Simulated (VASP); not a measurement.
# TlBi2 (P6/mmm) in VASP: vibrations by perturbation theory with LDA

Aim: the vibrations by perturbation theory of TlBi2 with LDA.

Everything below comes from runs of VASP 6.6.1. Logs are shortened: lines on timing, memory, paths and dates and some standing lists are left out, and cuts for length are marked.

**1. The cell of the first run**

The structure is hexagonal, space group P6/mmm (No. 191). Conventional cell: a = 5.557 Å, b = 5.557 Å, c = 3.328 Å, α = 90.00°, β = 90.00°, γ = 120.00°. Within 4.4 Å of Tl (site symmetry 6/mmm) lie 2 Tl at 3.33 Å and 12 Bi at 3.61 Å. Within 4.2 Å of Bi (site symmetry -6m2) lie 5 Bi at 3.21 to 3.33 Å and 6 Tl at 3.61 Å.

**2. Vibrations by perturbation theory, LDA**

INCAR

```
ALGO     = Normal         # electronic algorithm
EDIFF    = 1E-8           # SCF threshold, eV
ENCUT    = 520            # plane-wave cutoff, eV
IBRION   = 8              # ionic algorithm
ISIF     = 2              # what is computed and relaxed
ISMEAR   = 1              # smearing method
KPAR     = 4            
LASPH    = T              # aspherical terms in the spheres
LCHARG   = T              # write CHGCAR
LREAL    = F              # projectors in reciprocal space
LWAVE    = F              # write WAVECAR
NBANDS   = 28             # bands
NELM     = 100            # most SCF steps
NSW      = 1              # ionic steps
PREC     = Accurate       # precision mode
SIGMA    = 0.2            # smearing width, eV
```

KPOINTS

```
k-points
0
Gamma
  12 12 16
```

POSCAR

```
TlBi2
1.0
    5.5567519024      0.0000000000      0.0000000000
   -2.7783759512      4.8122883100      0.0000000000
    0.0000000000      0.0000000000      3.3276680831
Tl Bi
1 2
Direct
    0.0000000000      0.0000000000      0.0000000000
    0.6666666667      0.3333333333      0.5000000000
    0.3333333333      0.6666666667      0.5000000000
```

Potentials or basis: VASP PAW LDA potentials, release 64 (Tl_d, Bi_d).

Launch:

```console
> cat potpaw_LDA.64/Tl_d/POTCAR potpaw_LDA.64/Bi_d/POTCAR > POTCAR
> mpirun -np 4 vasp_std > vasp.out
```

OUTCAR:

```text
EDIFF = 1E-8
   ENCUT = 520
   IBRION = 8
   ISIF = 2
   ISMEAR = 1
   LASPH = T
   LREAL = F
   NELM = 100
   NSW = 1
   PREC = Accurate

 ion  position               nearest neighbor table
   1  0.000  0.000  0.000-   2 3.61   3 3.61   2 3.61   3 3.61   3 3.61   3 3.61   2 3.61   2 3.61
                             2 3.61   2 3.61   3 3.61   3 3.61
   2  0.667  0.333  0.500-   3 3.21   3 3.21   3 3.21   1 3.61   1 3.61   1 3.61   1 3.61   1 3.61
                             1 3.61
   3  0.333  0.667  0.500-   2 3.21   2 3.21   2 3.21   1 3.61   1 3.61   1 3.61   1 3.61   1 3.61
                             1 3.61

  LATTYP: Found a hexagonal cell.
 ALAT       =     5.5567519024
 C/A-ratio  =     0.5988512969

  Lattice vectors:

 A1 = (   5.5567519024,   0.0000000000,   0.0000000000)
 A2 = (  -2.7783759512,   4.8122883100,   0.0000000000)
 A3 = (   0.0000000000,   0.0000000000,   3.3276680831)

Analysis of symmetry for initial positions (statically):
=====================================================================
 Subroutine PRICEL returns:
 Original cell was already a primitive cell.

 Routine SETGRP: Setting up the symmetry group for a
 hexagonal supercell.

 Subroutine GETGRP returns: Found 24 space group operations
 (whereof 24 operations were pure point group operations)
 out of a pool of 24 trial point group operations.

The static configuration has the point symmetry D_6h.

Analysis of symmetry for dynamics (positions and initial velocities):
=====================================================================
 Subroutine PRICEL returns:
 Original cell was already a primitive cell.

 Routine SETGRP: Setting up the symmetry group for a
 hexagonal supercell.

 Subroutine GETGRP returns: Found 24 space group operations
 (whereof 24 operations were pure point group operations)
 out of a pool of 24 trial point group operations.

The dynamic configuration has the point symmetry D_6h.

 Subroutine INISYM returns: Found 24 space group operations
 (whereof 24 operations are pure point group operations),
 and found     1 'primitive' translations

----------------------------------------------------------------------------------------

                                     Primitive cell

  volume of cell :      88.9841

  direct lattice vectors                    reciprocal lattice vectors
     5.556751902  0.000000000  0.000000000     0.179961247  0.103900674  0.000000000
    -2.778375951  4.812288310  0.000000000     0.000000000  0.207801348  0.000000000
     0.000000000  0.000000000  3.327668083     0.000000000  0.000000000  0.300510741

  length of vectors
     5.556751902  5.556751902  3.327668083     0.207801348  0.207801348  0.300510741

  position of ions in fractional coordinates (direct lattice)
     0.000000000  0.000000000  0.000000000
     0.666666667  0.333333333  0.500000000
     0.333333333  0.666666667  0.500000000

  ion indices of the primitive-cell ions
   primitive index   ion index
                 1           1
                 2           2
                 3           3

----------------------------------------------------------------------------------------

 KPOINTS: k-points

Automatic generation of k-mesh.
 Grid dimensions read from file:
 generate k-points for:   12   12   16

 Generating k-lattice:

[... 95 lines left out ...]
  volume of cell :       88.98
 maximum number of plane-waves:      2430
 NGX is ok and might be reduce to    42
   NGX = 21   NGY = 21   NGZ = 13

--------------------------------------- Ionic step        1  -------------------------------------------

 number of electron      43.0000006 magnetization

 Free energy of the ion-electron system (eV)
  ---------------------------------------------------
  ext. energy  EPLUGINS =         0.00000000
  ---------------------------------------------------
  free energy    TOTEN  =       -12.11391786 eV

  energy without entropy =      -12.11132201  energy(sigma->0) =      -12.11305258

 E-fermi :   7.5438     XC(G=0): -10.5991

 val. band max:        7.5396995003   @ k =   0.2500   0.1667   0.4375
 cond. band min:       7.5593332778   @ k =   0.2500   0.0833   0.4375
 fundamental gap:      0.0196337775
 Fermi energy:         7.5437840262

 k-point     1 :       0.0000    0.0000    0.0000
  band No.  band energies     occupation
      1     -15.4847      2.00000
      2     -15.3861      2.00000
      3     -15.3861      2.00000
      4     -15.3564      2.00000
      5     -15.2913      2.00000
      6     -15.2913      2.00000
[... 733 lines left out ...]
     27      14.6825      0.00000
     28      15.4111      0.00000

 [... further k-points ...]

------------------------ aborting loop because EDIFF is reached ----------------------------------------

  FORCE on cell =-STRESS in cart. coord.  units (eV):
  Direction    XX          YY          ZZ          XY          YZ          ZX
  --------------------------------------------------------------------------------------
  -------------------------------------------------------------------------------------
  Total        0.0472698      0.0472698      0.0236870      0.0000000      0.0000000      0.0000000
  in kB        0.8511022      0.8511022      0.4264893      0.0000000      0.0000000      0.0000000
  external PRESSURE =       0.7095646 kB  Pullay stress =       0.0000000 kB

 VOLUME and BASIS-vectors are now :
 -----------------------------------------------------------------------------
  energy-cutoff  :      520.00
  volume of cell :       88.98
      direct lattice vectors                 reciprocal lattice vectors
     5.556751902  0.000000000  0.000000000     0.179961247  0.103900674  0.000000000
    -2.778375951  4.812288310  0.000000000     0.000000000  0.207801348  0.000000000
     0.000000000  0.000000000  3.327668083     0.000000000  0.000000000  0.300510741

 POSITION                                       TOTAL-FORCE (eV/Angst)
 -----------------------------------------------------------------------------------
      0.00000      0.00000      0.00000        -0.000000      0.000000      0.000000
      2.77838      1.60410      1.66383        -0.000000      0.000000      0.000000
     -0.00000      3.20819      1.66383         0.000000      0.000000      0.000000
 -----------------------------------------------------------------------------------
    total drift:                               -0.000000      0.000000     -0.000000

  FREE ENERGIE OF THE ION-ELECTRON SYSTEM (eV)
  ---------------------------------------------------
  free  energy   TOTEN  =       -12.1139178630 eV

  energy  without entropy=      -12.1113220111  energy(sigma->0) =      -12.11305258

[... ionic steps 2 to 3 ...]

--------------------------------------- Ionic step        4  -------------------------------------------

------------------------ aborting loop because EDIFF is reached ----------------------------------------
[... 11 lines left out ...]
[... ionic steps 8 to 8 ...]

--------------------------------------- Ionic step        9  -------------------------------------------

 Free energy of the ion-electron system (eV)
  ---------------------------------------------------
  ---------------------------------------------------
  free energy    TOTEN  =        -0.32378975 eV

  energy without entropy =       -0.32378974

------------------------ aborting loop because EDIFF is reached ----------------------------------------

 INTERNAL STRAIN TENSOR  FOR ION    2  DIRECTION 3   (eV/Angst):
 -----------------------------------------------------------------------------
     0.01220  0.00000  0.00000
     0.00000  0.01220 -0.00000
     0.00000 -0.00000 -0.03115

 INTERNAL STRAIN TENSOR FOR ION    3 for displacements in x,y,z  (eV/Angst):
          X           Y           Z          XY          YZ          ZX
  --------------------------------------------------------------------------------
  x     0.00000    -0.00000     0.00000    -2.59061     0.00000     0.00000
  y    -2.59061     2.59061    -0.00000     0.00000     0.00000     0.00000
  z     0.00000     0.00000     0.00000     0.00000     0.00000     0.00000

 SECOND DERIVATIVES (NOT SYMMETRIZED)
 ------------------------------------
               1X          1Y          1Z          2X          2Y          2Z          3X          3Y          3Z
  1X    -1.484495    0.000000    0.000000    0.742247    0.000000    0.000000    0.742247    0.000000    0.000000
  1Y     0.000000   -1.484495    0.000000    0.000000    0.742247    0.000000    0.000000    0.742247    0.000000
  1Z     0.000000   -0.000000   -0.564362    0.000000    0.000000    0.282181    0.000000    0.000000    0.282181
  2X     0.742942    0.000000    0.000000   -2.846372    0.000000    0.000000    2.103430   -0.000000    0.000000
  2Y     0.000000    0.742942    0.000000   -0.000000   -2.846372    0.000000    0.000000    2.103430    0.000000
  2Z    -0.000000    0.000000    0.326405    0.000000    0.000000   -0.474225   -0.000000    0.000000    0.147820
  3X     0.742942    0.000000    0.000000    2.103430   -0.000000    0.000000   -2.846372    0.000000    0.000000
  3Y     0.000000    0.742942    0.000000    0.000000    2.103430    0.000000   -0.000000   -2.846372    0.000000
  3Z    -0.000000    0.000000    0.326405   -0.000000    0.000000    0.147820    0.000000    0.000000   -0.474225

 Eigenvectors and eigenvalues of the dynamical matrix
 ----------------------------------------------------

   1 f  =    2.405981 THz    15.117226 2PiTHz   80.254897 cm-1     9.950335 meV
             X         Y         Z           dx          dy          dz
      0.000000  0.000000  0.000000     0.000000    0.000000    0.000000
      2.778376  1.604096  1.663834    -0.707107   -0.000009   -0.000000
     -0.000000  3.208192  1.663834     0.707107    0.000009    0.000000
[... 43 lines left out ...]
   9 f/i=    0.035955 THz     0.225910 2PiTHz    1.199322 cm-1     0.148697 meV
             X         Y         Z           dx          dy          dz
      0.000000  0.000000  0.000000     0.000000    0.000000   -0.601347
      2.778376  1.604096  1.663834     0.000000    0.000000   -0.564970
     -0.000000  3.208192  1.663834     0.000000    0.000000   -0.564970

--------------------------------------------------------------------------------------------------------

 ELASTIC MODULI CONTR FROM IONIC RELAXATION (kBar)
 Direction    XX          YY          ZZ          XY          YZ          ZX
 --------------------------------------------------------------------------------
 XX         -48.8253     48.8253     -0.0000      0.0000      0.0000      0.0000
 YY          48.8253    -48.8253      0.0000     -0.0000      0.0000      0.0000
 ZZ          -0.0000      0.0000     -0.0000      0.0000      0.0000      0.0000
 XY           0.0000     -0.0000      0.0000    -48.8253      0.0000      0.0000
 YZ           0.0000      0.0000      0.0000      0.0000      0.0000      0.0000
 ZX           0.0000      0.0000      0.0000      0.0000      0.0000      0.0000
 --------------------------------------------------------------------------------
```

Wall time 17 min (4 MPI ranks of AMD EPYC 9R45 (Zen 5), shared host); peak memory 2.8 GiB.

What came out:

* Highest phonon frequency at Γ: 80 cm⁻¹

Phonon frequencies in cm⁻¹ (negative: imaginary):
```
              q point               frequencies
(0.000, 0.000, 0.000)  -1 0 0 28 34 54 54 80 80
```

Caveat: spin-orbit coupling is left out, which moves the levels of the heavy elements.
